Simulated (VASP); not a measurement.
## MnSe: single point with PBEsol

Crystal: MnSe.

```xyz
2
Lattice="0.0000 2.9100 2.9100 2.9100 0.0000 2.9100 2.9100 2.9100 0.0000" Properties=species:S:1:pos:R:3 pbc="T T T"
Mn    0.0000    0.0000    0.0000
Se    4.3650    4.3650    4.3650
```

```json
{
 "Program": "VASP 6.6.1",
 "Task": "single point",
 "Functional": "PBEsol",
 "Potentials or basis": "VASP PAW PBE potentials, release 64 (Mn_pv, Se)",
 "Cutoff": "520 eV",
 "k mesh": "10 × 10 × 10",
 "Occupations": "gaussian, width 0.05 eV",
 "Spin": "no spin polarisation"
}
```

```yaml
Pressure: -18.2 GPa
```

Levels at points of the mesh, in eV from the Fermi level:
```csv
k point,band 7,band 8,band 9,band 10,band 11,band 12
"(0.00, 0.00, 0.00)",-3.08,-0.29,-0.29,1.60,2.11,2.11
"(0.50, 0.00, 0.00)",-2.97,-0.21,-0.21,-0.19,1.15,1.15
"(0.50, 0.50, 0.00)",-2.96,-0.67,-0.13,-0.05,0.18,0.18
```

Run time: 31 s on 1 thread of Intel(R) Xeon(R) Platinum 8259CL CPU @ 2.50GHz (Skylake/Cascade Lake) (shared host), peak memory 0.19 GiB.

Caveat: the PAW data sets were made with another functional, which shifts forces and pressure a little; the run has no spin polarisation; semilocal functionals often make such compounds metallic where correlation or magnetic order opens a gap, which also shifts bond lengths. Spin polarisation is off, so any magnetic state and its effect on volume and gap are missing.
